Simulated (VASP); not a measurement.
# K3Cd (Pm-3m) in VASP: single point with PBEsol

Aim: the single point of K3Cd with PBEsol.

Program: VASP 6.6.1. These are calculated values, not measurements. Logs are shortened: lines on timing, memory, paths and dates and some standing lists are left out, and cuts for length are marked.

### Step 1. The cell of the first run

It takes space group Pm-3m (No. 221, cubic). Conventional cell: a = 5.816 Å, b = 5.816 Å, c = 5.816 Å, α = 90.00°, β = 90.00°, γ = 90.00°. K (site symmetry 4/mmm) has 8 K at 4.11 Å and 4 Cd at 4.11 Å within 5.4 Å. Within 5.4 Å of Cd (site symmetry m-3m) lie 12 K at 4.11 Å.

### Step 2. Single point, PBEsol

File INCAR:

```
SYSTEM = K3Cd
ALGO = Normal
EDIFF = 1E-6
ENCUT = 500
GGA = PS
GGA_COMPAT = .FALSE.
ISIF = 2
ISMEAR = -1
LASPH = .TRUE.
LCHARG = .FALSE.
LREAL = .FALSE.
LWAVE = .FALSE.
NBANDS = 28
NELM = 120
PREC = Accurate
SIGMA = 0.1
```

File KPOINTS:

```
k-points
0
G
  4 4 4
  0 0 0
```

File POSCAR:

```
K3Cd
1.0
    5.8161873232      0.0000000000      0.0000000000
    0.0000000000      5.8161873232      0.0000000000
    0.0000000000      0.0000000000      5.8161873232
K Cd
3 1
Direct
    0.0000000000      0.5000000000      0.5000000000
    0.5000000000      0.0000000000      0.5000000000
    0.5000000000      0.5000000000      0.0000000000
    0.0000000000      0.0000000000      0.0000000000
```

Potentials or basis: VASP PAW PBE potentials, release 64 (K_sv, Cd).

The run is started by

```console
$ cat potpaw_PBE.64/K_sv/POTCAR potpaw_PBE.64/Cd/POTCAR > POTCAR
$ mpirun -np 1 vasp_std > vasp.out
```

OUTCAR:

```text
SYSTEM = K3Cd
   EDIFF = 1E-6
   ENCUT = 500
   GGA = PS
   ISIF = 2
   ISMEAR = -1
   LASPH = .TRUE.
   LREAL = .FALSE.
   NELM = 120
   PREC = Accurate

 ion  position               nearest neighbor table
   1  0.000  0.500  0.500-
   2  0.500  0.000  0.500-
   3  0.500  0.500  0.000-
   4  0.000  0.000  0.000-

  LATTYP: Found a simple cubic cell.
 ALAT       =     5.8161873232

  Lattice vectors:

 A1 = (   5.8161873232,   0.0000000000,   0.0000000000)
 A2 = (   0.0000000000,   5.8161873232,   0.0000000000)
 A3 = (   0.0000000000,   0.0000000000,   5.8161873232)

Analysis of symmetry for initial positions (statically):
=====================================================================
 Subroutine PRICEL returns:
 Original cell was already a primitive cell.

 Routine SETGRP: Setting up the symmetry group for a
 simple cubic supercell.

 Subroutine GETGRP returns: Found 48 space group operations
 (whereof 48 operations were pure point group operations)
 out of a pool of 48 trial point group operations.

The static configuration has the point symmetry O_h .

Analysis of symmetry for dynamics (positions and initial velocities):
=====================================================================
 Subroutine PRICEL returns:
 Original cell was already a primitive cell.

 Routine SETGRP: Setting up the symmetry group for a
 simple cubic supercell.

 Subroutine GETGRP returns: Found 48 space group operations
 (whereof 48 operations were pure point group operations)
 out of a pool of 48 trial point group operations.

The dynamic configuration has the point symmetry O_h .

 Subroutine INISYM returns: Found 48 space group operations
 (whereof 48 operations are pure point group operations),
 and found     1 'primitive' translations

----------------------------------------------------------------------------------------

                                     Primitive cell

  volume of cell :     196.7502

  direct lattice vectors                    reciprocal lattice vectors
     5.816187323  0.000000000  0.000000000     0.171933940  0.000000000  0.000000000
     0.000000000  5.816187323  0.000000000     0.000000000  0.171933940  0.000000000
     0.000000000  0.000000000  5.816187323     0.000000000  0.000000000  0.171933940

  length of vectors
     5.816187323  5.816187323  5.816187323     0.171933940  0.171933940  0.171933940

  position of ions in fractional coordinates (direct lattice)
     0.000000000  0.500000000  0.500000000
     0.500000000  0.000000000  0.500000000
     0.500000000  0.500000000  0.000000000
     0.000000000  0.000000000  0.000000000

  ion indices of the primitive-cell ions
   primitive index   ion index
                 1           1
                 2           2
                 3           3
                 4           4

----------------------------------------------------------------------------------------

 KPOINTS: k-points

Automatic generation of k-mesh.
 Grid dimensions read from file:
 generate k-points for:    4    4    4

 Generating k-lattice:

  Cartesian coordinates                     Fractional coordinates (reciprocal lattice)
     0.042983485  0.000000000  0.000000000     0.250000000  0.000000000  0.000000000
     0.000000000  0.042983485  0.000000000     0.000000000  0.250000000  0.000000000
     0.000000000  0.000000000  0.042983485     0.000000000  0.000000000  0.250000000

  Length of vectors
     0.042983485  0.042983485  0.042983485

  Shift w.r.t. Gamma in fractional coordinates (k-lattice)
     0.000000000  0.000000000  0.000000000

 Subroutine IBZKPT returns following result:
 ===========================================

 Found     10 irreducible k-points:

 Following reciprocal coordinates:
            Coordinates               Weight
  0.000000  0.000000  0.000000      1.000000
  0.250000  0.000000  0.000000      6.000000
  0.500000  0.000000  0.000000      3.000000
  0.250000  0.250000  0.000000     12.000000
  0.500000  0.250000  0.000000     12.000000
  0.500000  0.500000  0.000000      3.000000
  0.250000  0.250000  0.250000      8.000000
  0.500000  0.250000  0.250000     12.000000
  0.500000  0.500000  0.250000      6.000000
  0.500000  0.500000  0.500000      1.000000
   k-points           NKPTS =     10   k-points in BZ     NKDIM =     10   number of bands    NBANDS=     28
   number of dos      NEDOS =    301   number of ions     NIONS =      4
   total plane-waves  NPLWV =  74088
   dimension x,y,z NGX =    42 NGY =   42 NGZ =   42
   dimension x,y,z NGXF=    84 NGYF=   84 NGZF=   84
   ions per type =               3   1
   NGX,Y,Z   is equivalent  to a cutoff of  12.00, 12.00, 12.00 a.u.
   NGXF,Y,Z  is equivalent  to a cutoff of  24.01, 24.01, 24.01 a.u.
 SYSTEM =  K3Cd
   PREC   = accura    normal or accurate (medium, high low for compatibility)
   ISTART =      0    job   : 0-new  1-cont  2-samecut
   ICHARG =      2    charge: 1-file 2-atom 10-const
   ISPIN  =      1    spin polarized calculation?
   LNONCOLLINEAR =      F non collinear calculations
   LSORBIT =      F    spin-orbit coupling
   LASPH  =      T    aspherical Exc in radial PAW
   ENCUT  =  500.0 eV  36.75 Ry    6.06 a.u.  10.60 10.60 10.60*2*pi/ulx,y,z
   NELM   =    120;   NELMIN=  2; NELMDL= -5     # of ELM steps
   EDIFF  = 0.1E-05   stopping-criterion for ELM
   LREAL  =      F    real-space projection
   EDIFFG = 0.1E-04   stopping-criterion for IOM
   NSW    =      0    number of steps for IOM
   IBRION =     -1    ionic relax: 0-MD 1-quasi-New 2-CG
   NFREE  =      0    steps in history (QN), initial steepest desc. (CG)
   ISIF   =      2    stress and relaxation
   ISYM   =      2    0-nonsym 1-usesym 2-fastsym
   POTIM  = 0.5000    time-step for ionic-motion
   TEBEG  =    0.0;   TEEND  =   0.0 temperature during run
   PSTRESS=    0.0 pullay stress
   NELECT =      39.0000    total number of electrons
   NUPDOWN=      -1.0000    fix difference up-down
   EMIN   =  10.00;   EMAX   =-10.00  energy-range for DOS
   EFERMI =   0.00;   METHOD = LEGACY
   ISMEAR =    -1;   SIGMA  =   0.10  broadening in eV -4-tet -1-fermi 0-gaus
   EFERMI_NEDOS =   21; number of points for ismear=-14 and -15
   IALGO  =     38    algorithm
   IMIX   =      4    mixing-type and parameters
     AMIX     =   0.40;   BMIX     =  1.00
     AMIX_MAG =   1.60;   BMIX_MAG =  1.00
  volume/ion in A,a.u.               =      49.19       331.93
  Fermi-wavevector in a.u.,A,eV,Ry     =   0.954534  1.803807 12.396741  0.911135
  Thomas-Fermi vector in A             =   2.083289
   LORBIT       =      0    0 simple, 1 ext, 2 COOP (PROOUT), +10 PAW based schemes
   GGA     = PS    functional components
   LHFCALC =     F    Hartree Fock is set to
   AEXX    =    0.0000 exact exchange contribution
   IVDW    =     0    specifies the selected vdW correction
   LEPSILON=     F    determine dielectric tensor
   LRPA    =     F    only Hartree local field effects (RPA)
 non-spin polarized calculation
  energy-cutoff  :      500.00
  volume of cell :      196.75
 maximum number of plane-waves:      5030
   NGX = 21   NGY = 21   NGZ = 21

 number of electron      38.9999993 magnetization

 Free energy of the ion-electron system (eV)
  ---------------------------------------------------
  ext. energy  EPLUGINS =         0.00000000
  ---------------------------------------------------
  free energy    TOTEN  =        -4.29269100 eV

  energy without entropy =       -4.17212175  energy(sigma->0) =       -4.23240638

 E-fermi :   0.4449     XC(G=0):  -6.9270

 val. band max:        0.4326179364   @ k =   0.5000   0.5000   0.0000
 cond. band min:       0.4584329706   @ k =   0.5000   0.2500   0.2500
 fundamental gap:      0.0258150342
 Fermi energy:         0.4448624471

 k-point     1 :       0.0000    0.0000    0.0000
  band No.  band energies     occupation
      1     -31.3073      2.00000
      2     -31.2837      2.00000
      3     -31.2837      2.00000
      4     -14.9543      2.00000
      5     -14.9543      2.00000
      6     -14.9543      2.00000
[... 20 lines left out ...]
     27       3.3418      0.00000
     28       4.0327      0.00000

 k-point     2 :       0.2500    0.0000    0.0000
  band No.  band energies     occupation
      1     -31.3043      2.00000
      2     -31.2867      2.00000
      3     -31.2837      2.00000
      4     -14.9419      2.00000
      5     -14.9419      2.00000
      6     -14.9334      2.00000
[... 20 lines left out ...]
     27       3.5052      0.00000
     28       3.6949      0.00000

 k-point     3 :       0.5000    0.0000    0.0000
  band No.  band energies     occupation
      1     -31.2994      2.00000
      2     -31.2915      2.00000
      3     -31.2836      2.00000
      4     -14.9265      2.00000
      5     -14.9265      2.00000
      6     -14.8945      2.00000
[... 20 lines left out ...]
     27       3.7490      0.00000
     28       4.6490      0.00000

 k-point     4 :       0.2500    0.2500    0.0000
  band No.  band energies     occupation
      1     -31.3016      2.00000
      2     -31.2876      2.00000
      3     -31.2854      2.00000
      4     -14.9567      2.00000
      5     -14.9287      2.00000
      6     -14.8959      2.00000
[... 20 lines left out ...]
     27       3.6648      0.00000
     28       4.1484      0.00000

 k-point     5 :       0.5000    0.2500    0.0000
  band No.  band energies     occupation
      1     -31.2971      2.00000
      2     -31.2915      2.00000
      3     -31.2859      2.00000
      4     -14.9541      2.00000
      5     -14.9116      2.00000
      6     -14.8876      2.00000
[... 20 lines left out ...]
     27       4.1320      0.00000
     28       4.1570      0.00000

 k-point     6 :       0.5000    0.5000    0.0000
  band No.  band energies     occupation
      1     -31.2915      2.00000
      2     -31.2915      2.00000
      3     -31.2915      2.00000
      4     -14.9696      2.00000
      5     -14.9087      2.00000
      6     -14.8900      2.00000
[... 20 lines left out ...]
     27       3.8001      0.00000
     28       3.8244      0.00000

 k-point     7 :       0.2500    0.2500    0.2500
  band No.  band energies     occupation
      1     -31.2994      2.00000
      2     -31.2876      2.00000
      3     -31.2876      2.00000
      4     -14.9835      2.00000
      5     -14.8909      2.00000
      6     -14.8909      2.00000
[... 20 lines left out ...]
     27       3.9089      0.00000
     28       4.3302      0.00000

 k-point     8 :       0.5000    0.2500    0.2500
  band No.  band energies     occupation
      1     -31.2954      2.00000
      2     -31.2915      2.00000
      3     -31.2875      2.00000
      4     -14.9934      2.00000
      5     -14.8903      2.00000
      6     -14.8815      2.00000
[... 20 lines left out ...]
     27       4.2307      0.00000
     28       4.5510      0.00000

 k-point     9 :       0.5000    0.5000    0.2500
  band No.  band energies     occupation
      1     -31.2915      2.00000
      2     -31.2915      2.00000
      3     -31.2915      2.00000
      4     -15.0147      2.00000
      5     -14.9080      2.00000
      6     -14.8853      2.00000
[... 20 lines left out ...]
     27       4.6659      0.00000
     28       4.8418      0.00000

 k-point    10 :       0.5000    0.5000    0.5000
  band No.  band energies     occupation
      1     -31.2914      2.00000
      2     -31.2914      2.00000
      3     -31.2914      2.00000
      4     -15.0431      2.00000
      5     -14.9074      2.00000
      6     -14.9074      2.00000
[... 20 lines left out ...]
     27       5.0362      0.00000
     28       5.0362      0.00000

------------------------ aborting loop because EDIFF is reached ----------------------------------------

  FORCE on cell =-STRESS in cart. coord.  units (eV):
  Direction    XX          YY          ZZ          XY          YZ          ZX
  --------------------------------------------------------------------------------------
  -------------------------------------------------------------------------------------
  Total       -0.0130603     -0.0130603     -0.0130603      0.0000000      0.0000000      0.0000000
  in kB       -0.1063525     -0.1063525     -0.1063525      0.0000000      0.0000000      0.0000000
  external PRESSURE =      -0.1063525 kB  Pullay stress =       0.0000000 kB

 VOLUME and BASIS-vectors are now :
 -----------------------------------------------------------------------------
  energy-cutoff  :      500.00
  volume of cell :      196.75
      direct lattice vectors                 reciprocal lattice vectors
     5.816187323  0.000000000  0.000000000     0.171933940  0.000000000  0.000000000
     0.000000000  5.816187323  0.000000000     0.000000000  0.171933940  0.000000000
     0.000000000  0.000000000  5.816187323     0.000000000  0.000000000  0.171933940

 POSITION                                       TOTAL-FORCE (eV/Angst)
 -----------------------------------------------------------------------------------
      0.00000      2.90809      2.90809         0.000000      0.000000      0.000000
      2.90809      0.00000      2.90809         0.000000      0.000000      0.000000
      2.90809      2.90809      0.00000         0.000000      0.000000      0.000000
      0.00000      0.00000      0.00000         0.000000      0.000000      0.000000
 -----------------------------------------------------------------------------------
    total drift:                                0.000000     -0.000000     -0.000000

  FREE ENERGIE OF THE ION-ELECTRON SYSTEM (eV)
  ---------------------------------------------------
  free  energy   TOTEN  =        -4.2926909971 eV

  energy  without entropy=       -4.1721217543  energy(sigma->0) =       -4.23240638
```

Run time: 47 s. Hardware: 1 thread of Intel Xeon 8481C, shared host; peak memory 0.27 GiB.

Results:

```
Free energy            : -4.2927 eV
Pressure               : 0.0 GPa
Band gap on the k mesh : zero (an odd number of electrons rules out a gap without spin polarisation)
```

Caveat: the PAW data sets were made with another functional, which shifts forces and pressure a little.

The gap in the log of VASP goes by the Fermi energy; the results here count the filled bands.